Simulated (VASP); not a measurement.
# Y2C (R-3m) in VASP: single point with r2SCAN

Aim: the single point of Y2C with r2SCAN.

Program: VASP 6.6.1. These are calculated values, not measurements. Logs are shortened: lines on timing, memory, paths and dates and some standing lists are left out, and cuts for length are marked.

## (1) The cell of the first run

It takes space group R-3m (No. 166, trigonal). The conventional cell has a = 3.690 Å, b = 3.690 Å, c = 18.754 Å, α = 90.00°, β = 90.00°, γ = 120.00°. Within 3.5 Å of Y (site symmetry 3m) lie 3 C at 2.52 Å and 3 Y at 3.43 Å. Within 3.3 Å of C (site symmetry -3m) lie 6 Y at 2.52 Å.

## (2) Single point, r2SCAN

POSCAR

```
Y2C
1.0
    1.8449407217      1.0651770207      6.2513734703
   -1.8449407217      1.0651770207      6.2513734703
    0.0000000000     -2.1303540463      6.2513734694
Y C
2 1
Direct
    0.2617849596      0.2617849596      0.2617849596
    0.7382150404      0.7382150404      0.7382150404
    0.0000000000      0.0000000000      0.0000000000
```

INCAR.step1

```
PREC = Accurate ; ENCUT = 520
ISMEAR = -1 ; SIGMA = 0.1
LREAL = F ; LASPH = T
NELM = 60 ; NBANDS = 20
GGA = PE ; ALGO = Normal
EDIFF = 1E-4 ; LWAVE = T
LCHARG = F
```

INCAR.step2

```
PREC = Accurate ; ENCUT = 520
EDIFF = 1E-6 ; ISMEAR = -1
SIGMA = 0.1 ; LREAL = F
LASPH = T ; NELM = 60
ALGO = Normal ; ISIF = 2
LWAVE = F ; LCHARG = T
METAGGA = R2SCAN ; LMIXTAU = T
LELF = T ; LVHAR = T
NBANDS = 20 ; ISTART = 1
```

KPOINTS

```
Automatic mesh
0
Gamma
  11 11 11
```

Potentials or basis: VASP PAW PBE potentials, release 64 (Y_sv, C).

Launch:

```console
$ cat potpaw_PBE.64/Y_sv/POTCAR potpaw_PBE.64/C/POTCAR > POTCAR
$ cp INCAR.step1 INCAR
$ mpirun -np 1 vasp_std > vasp.out
$ cp INCAR.step2 INCAR
$ mpirun -np 1 vasp_std > vasp.out
```

OUTCAR:

```text
PREC = Accurate
   ENCUT = 520
   EDIFF = 1E-6
   ISMEAR = -1
   LREAL = F
   LASPH = T
   NELM = 60
   ISIF = 2
   METAGGA = R2SCAN
   ISTART = 1

 ion  position               nearest neighbor table
   1  0.262  0.262  0.262-   3 2.52   3 2.52   3 2.52   2 3.43   2 3.43   2 3.43   2 4.16   2 4.16
                             2 4.16
   2  0.738  0.738  0.738-   3 2.52   3 2.52   3 2.52   1 3.43   1 3.43   1 3.43   1 4.16   1 4.16
                             1 4.16
   3  0.000  0.000  0.000-   2 2.52   1 2.52   2 2.52   2 2.52   1 2.52   1 2.52

  LATTYP: Found a trigonal (rhomboedric) cell.
 ALAT       =     6.6043984296
 COS(alpha) =     0.8439268132

  Lattice vectors:

 A1 = (   1.8449407217,   1.0651770207,   6.2513734703)
 A2 = (  -1.8449407217,   1.0651770207,   6.2513734703)
 A3 = (   0.0000000000,  -2.1303540463,   6.2513734694)

Analysis of symmetry for initial positions (statically):
=====================================================================
 Subroutine PRICEL returns:
 Original cell was already a primitive cell.

 Routine SETGRP: Setting up the symmetry group for a
 trigonal (rhombohedral) supercell.

 Subroutine GETGRP returns: Found 12 space group operations
 (whereof 12 operations were pure point group operations)
 out of a pool of 12 trial point group operations.

The static configuration has the point symmetry D_3d.

Analysis of symmetry for dynamics (positions and initial velocities):
=====================================================================
 Subroutine PRICEL returns:
 Original cell was already a primitive cell.

 Routine SETGRP: Setting up the symmetry group for a
 trigonal (rhombohedral) supercell.

 Subroutine GETGRP returns: Found 12 space group operations
 (whereof 12 operations were pure point group operations)
 out of a pool of 12 trial point group operations.

The dynamic configuration has the point symmetry D_3d.

 Subroutine INISYM returns: Found 12 space group operations
 (whereof 12 operations are pure point group operations),
 and found     1 'primitive' translations

----------------------------------------------------------------------------------------

                                     Primitive cell

  volume of cell :      73.7108

  direct lattice vectors                    reciprocal lattice vectors
     1.844940722  1.065177021  6.251373470     0.271011417  0.156468515  0.053321616
    -1.844940722  1.065177021  6.251373470    -0.271011417  0.156468515  0.053321616
     0.000000000 -2.130354046  6.251373469     0.000000000 -0.312937030  0.053321616

  length of vectors
     6.604398430  6.604398430  6.604398430     0.317447286  0.317447286  0.317447286

  position of ions in fractional coordinates (direct lattice)
     0.261784960  0.261784960  0.261784960
     0.738215040  0.738215040  0.738215040
     0.000000000  0.000000000  0.000000000

  ion indices of the primitive-cell ions
   primitive index   ion index
                 1           1
                 2           2
                 3           3

----------------------------------------------------------------------------------------

 KPOINTS: Automatic mesh

Automatic generation of k-mesh.
 Grid dimensions read from file:
 generate k-points for:   11   11   11

 Generating k-lattice:

  Cartesian coordinates                     Fractional coordinates (reciprocal lattice)
     0.024637402  0.014224410  0.004847420     0.090909091  0.000000000 -0.000000000
    -0.024637402  0.014224410  0.004847420     0.000000000  0.090909091 -0.000000000
     0.000000000 -0.028448821  0.004847420     0.000000000  0.000000000  0.090909091

  Length of vectors
     0.028858844  0.028858844  0.028858844

  Shift w.r.t. Gamma in fractional coordinates (k-lattice)
     0.000000000  0.000000000  0.000000000

 Subroutine IBZKPT returns following result:
 ===========================================

 Found    146 irreducible k-points:

 Following reciprocal coordinates:
            Coordinates               Weight
  0.000000  0.000000  0.000000      1.000000
  0.090909 -0.000000  0.000000      6.000000
  0.181818 -0.000000 -0.000000      6.000000
  0.272727  0.000000  0.000000      6.000000
  0.363636  0.000000 -0.000000      6.000000
  0.454545  0.000000 -0.000000      6.000000
[... 16 lines left out ...]
 -0.272727  0.181818  0.000000     12.000000
 -0.181818  0.181818  0.000000      6.000000
 [... further k-points ...]
   k-points           NKPTS =    146   k-points in BZ     NKDIM =    146   number of bands    NBANDS=     20
   number of dos      NEDOS =    301   number of ions     NIONS =      3
   total plane-waves  NPLWV = 125000
   dimension x,y,z NGX =    50 NGY =   50 NGZ =   50
   dimension x,y,z NGXF=   100 NGYF=  100 NGZF=  100
   ions per type =               2   1
   NGX,Y,Z   is equivalent  to a cutoff of  12.59, 12.59, 12.59 a.u.
   NGXF,Y,Z  is equivalent  to a cutoff of  25.17, 25.17, 25.17 a.u.
 SYSTEM =  unknown system
   PREC   = accura    normal or accurate (medium, high low for compatibility)
   ISTART =      1    job   : 0-new  1-cont  2-samecut
   ICHARG =      0    charge: 1-file 2-atom 10-const
   ISPIN  =      1    spin polarized calculation?
   LNONCOLLINEAR =      F non collinear calculations
   LSORBIT =      F    spin-orbit coupling
   LASPH  =      T    aspherical Exc in radial PAW
   ENCUT  =  520.0 eV  38.22 Ry    6.18 a.u.  12.28 12.28 12.28*2*pi/ulx,y,z
   NELM   =     60;   NELMIN=  2; NELMDL=  0     # of ELM steps
   EDIFF  = 0.1E-05   stopping-criterion for ELM
   LREAL  =      F    real-space projection
   EDIFFG = 0.1E-04   stopping-criterion for IOM
   NSW    =      0    number of steps for IOM
   IBRION =     -1    ionic relax: 0-MD 1-quasi-New 2-CG
   NFREE  =      0    steps in history (QN), initial steepest desc. (CG)
   ISIF   =      2    stress and relaxation
   ISYM   =      2    0-nonsym 1-usesym 2-fastsym
   POTIM  = 0.5000    time-step for ionic-motion
   TEBEG  =    0.0;   TEEND  =   0.0 temperature during run
   PSTRESS=    0.0 pullay stress
   NELECT =      26.0000    total number of electrons
   NUPDOWN=      -1.0000    fix difference up-down
   EMIN   =  10.00;   EMAX   =-10.00  energy-range for DOS
   EFERMI =   0.00;   METHOD = LEGACY
   ISMEAR =    -1;   SIGMA  =   0.10  broadening in eV -4-tet -1-fermi 0-gaus
   EFERMI_NEDOS =   21; number of points for ismear=-14 and -15
   IALGO  =     38    algorithm
   IMIX   =      4    mixing-type and parameters
     AMIX     =   0.40;   BMIX     =  1.00
     AMIX_MAG =   1.60;   BMIX_MAG =  1.00
  volume/ion in A,a.u.               =      24.57       165.81
  Fermi-wavevector in a.u.,A,eV,Ry     =   1.156704  2.185854 18.204114  1.337965
  Thomas-Fermi vector in A             =   2.293322
   LORBIT       =      0    0 simple, 1 ext, 2 COOP (PROOUT), +10 PAW based schemes
   METAGGA = R2SCAN    functional components
   LHFCALC =     F    Hartree Fock is set to
   AEXX    =    0.0000 exact exchange contribution
   IVDW    =     0    specifies the selected vdW correction
   LEPSILON=     F    determine dielectric tensor
   LRPA    =     F    only Hartree local field effects (RPA)
 non-spin polarized calculation
  energy-cutoff  :      520.00
  volume of cell :       73.71
 maximum number of plane-waves:      2001
 NGX is ok and might be reduce to    50
   NGX = 25   NGY = 25   NGZ = 25

 number of electron      26.0000000 magnetization

 Free energy of the ion-electron system (eV)
  ---------------------------------------------------
  ext. energy  EPLUGINS =         0.00000000
  ---------------------------------------------------
  free energy    TOTEN  =       -51.80215463 eV

  energy without entropy =      -51.72806719  energy(sigma->0) =      -51.76511091

 E-fermi :   3.0850     XC(G=0): -10.0690

 val. band max:        3.0845960039   @ k =  -0.4545   0.3636   0.0000
 cond. band min:       3.0850645828   @ k =  -0.3636  -0.4545   0.1818
 fundamental gap:      0.0004685789
 Fermi energy:         3.0849880851

 k-point     1 :       0.0000    0.0000    0.0000
  band No.  band energies     occupation
      1     -40.8149      2.00000
      2     -40.7482      2.00000
      3     -20.4480      2.00000
      4     -19.9966      2.00000
      5     -19.9966      2.00000
      6     -19.9297      2.00000
[... 12 lines left out ...]
     19       7.3419      0.00000
     20       7.9644      0.00000

 k-point     2 :       0.0909   -0.0000    0.0000
  band No.  band energies     occupation
      1     -40.8110      2.00000
      2     -40.7467      2.00000
      3     -20.4370      2.00000
      4     -20.0338      2.00000
      5     -20.0070      2.00000
      6     -19.9573      2.00000
[... 12 lines left out ...]
     19       7.5551      0.00000
     20       8.1128      0.00000

 k-point     3 :       0.1818   -0.0000   -0.0000
  band No.  band energies     occupation
      1     -40.8002      2.00000
      2     -40.7432      2.00000
      3     -20.4094      2.00000
      4     -20.1244      2.00000
      5     -20.0334      2.00000
      6     -20.0262      2.00000
[... 12 lines left out ...]
     19       7.3714      0.00000
     20       8.1907      0.00000

 k-point     4 :       0.2727    0.0000    0.0000
  band No.  band energies     occupation
      1     -40.7852      2.00000
      2     -40.7393      2.00000
      3     -20.3859      2.00000
      4     -20.2325      2.00000
      5     -20.0982      2.00000
      6     -20.0661      2.00000
[... 12 lines left out ...]
     19       7.4377      0.00000
     20       8.1166      0.00000

 k-point     5 :       0.3636    0.0000   -0.0000
  band No.  band energies     occupation
      1     -40.7697      2.00000
      2     -40.7373      2.00000
      3     -20.4048      2.00000
      4     -20.3136      2.00000
      5     -20.1248      2.00000
      6     -20.0949      2.00000
[... 12 lines left out ...]
     19       7.9772      0.00000
     20       8.1251      0.00000

 k-point     6 :       0.4545    0.0000   -0.0000
  band No.  band energies     occupation
      1     -40.7587      2.00000
      2     -40.7380      2.00000
      3     -20.4439      2.00000
      4     -20.3519      2.00000
      5     -20.1115      2.00000
      6     -20.1062      2.00000
[... 12 lines left out ...]
     19       8.0153      0.00000
     20       8.1808      0.00000

 k-point     7 :       0.0909    0.0909    0.0000
  band No.  band energies     occupation
      1     -40.8109      2.00000
      2     -40.7469      2.00000
      3     -20.4356      2.00000
      4     -20.0334      2.00000
      5     -20.0083      2.00000
      6     -19.9582      2.00000
[... 12 lines left out ...]
     19       7.4743      0.00000
     20       8.1728      0.00000
[... 277 lines left out ...]
 k-point    20 :       0.4545    0.1818   -0.0000
  band No.  band energies     occupation
      1     -40.7634      2.00000
      2     -40.7373      2.00000
      3     -20.3953      2.00000
      4     -20.2982      2.00000
      5     -20.2020      2.00000
      6     -20.0729      2.00000
[... 12 lines left out ...]
     19       8.0404      0.00000
     20       8.4828      0.00000

 k-point    21 :      -0.4545    0.1818    0.0000
  band No.  band energies     occupation
      1     -40.7533      2.00000
      2     -40.7387      2.00000
      3     -20.4105      2.00000
      4     -20.3282      2.00000
      5     -20.2088      2.00000
      6     -20.1104      2.00000
[... 12 lines left out ...]
     19       8.0253      0.00000
     20       8.3153      0.00000

 k-point    22 :      -0.3636    0.1818   -0.0000
  band No.  band energies     occupation
      1     -40.7539      2.00000
      2     -40.7381      2.00000
      3     -20.4079      2.00000
      4     -20.3283      2.00000
      5     -20.2111      2.00000
      6     -20.1117      2.00000
[... 12 lines left out ...]
     19       7.9120      0.00000
     20       8.5857      0.00000

 k-point    23 :      -0.2727    0.1818    0.0000
  band No.  band energies     occupation
      1     -40.7643      2.00000
      2     -40.7363      2.00000
      3     -20.3902      2.00000
      4     -20.2964      2.00000
      5     -20.2085      2.00000
      6     -20.0780      2.00000
[... 12 lines left out ...]
     19       8.0154      0.00000
     20       8.8204      0.00000

 k-point    24 :      -0.1818    0.1818    0.0000
  band No.  band energies     occupation
      1     -40.7780      2.00000
      2     -40.7374      2.00000
      3     -20.3817      2.00000
      4     -20.2383      2.00000
      5     -20.1825      2.00000
      6     -20.0428      2.00000
[... 12 lines left out ...]
     19       7.7546      0.00000
     20       8.7944      0.00000

 [... further k-points ...]

------------------------ aborting loop because EDIFF is reached ----------------------------------------

  FORCE on cell =-STRESS in cart. coord.  units (eV):
  Direction    XX          YY          ZZ          XY          YZ          ZX
  --------------------------------------------------------------------------------------
  -------------------------------------------------------------------------------------
  Total       -1.7804085     -1.7804085     -1.1899772      0.0000000     -0.0000000     -0.0000000
  in kB      -38.6989643    -38.6989643    -25.8653472      0.0000000     -0.0000000     -0.0000000
  external PRESSURE =     -34.4210919 kB  Pullay stress =       0.0000000 kB

 VOLUME and BASIS-vectors are now :
 -----------------------------------------------------------------------------
  energy-cutoff  :      520.00
  volume of cell :       73.71
      direct lattice vectors                 reciprocal lattice vectors
     1.844940722  1.065177021  6.251373470     0.271011417  0.156468515  0.053321616
    -1.844940722  1.065177021  6.251373470    -0.271011417  0.156468515  0.053321616
     0.000000000 -2.130354046  6.251373469     0.000000000 -0.312937030  0.053321616

 POSITION                                       TOTAL-FORCE (eV/Angst)
 -----------------------------------------------------------------------------------
      0.00000     -0.00000      4.90955         0.000000      0.000000     -0.023987
      0.00000     -0.00000     13.84457         0.000000     -0.000000      0.023987
      0.00000      0.00000      0.00000        -0.000000     -0.000000      0.000000
 -----------------------------------------------------------------------------------
    total drift:                                0.000000      0.000000     -0.000000

  FREE ENERGIE OF THE ION-ELECTRON SYSTEM (eV)
  ---------------------------------------------------
  free  energy   TOTEN  =       -51.8021546274 eV

  energy  without entropy=      -51.7280671906  energy(sigma->0) =      -51.76511091
```

It took 35 min on 1 thread of Intel Xeon Platinum 8488C (Sapphire Rapids), shared host; peak memory 0.55 GiB.

Results:

```yaml
Free_energy: -51.8022 eV
Pressure: -3.4 GPa
Largest_force: 0.024 eV/Å
Band_gap_on_the_k_mesh: zero (bands 13 and 14 overlap by 0.26 eV)
```

Forces in eV/Å, atoms in the order of the input:
```
Y    0.000  0.000 -0.024
Y    0.000  0.000  0.024
C    0.000  0.000  0.000
```

Levels at points of the mesh, in eV from the Fermi level:
```csv
k point,band 9,band 10,band 11,band 12,band 13,band 14,band 15,band 16,band 17,band 18
"(0.00, 0.00, 0.00)",-9.97,-3.49,-2.19,-1.61,-1.61,2.17,2.17,2.36,3.88,3.88
```

Caveat: the cell stands under tension; the PAW data sets were made with another functional, which shifts forces and pressure a little.
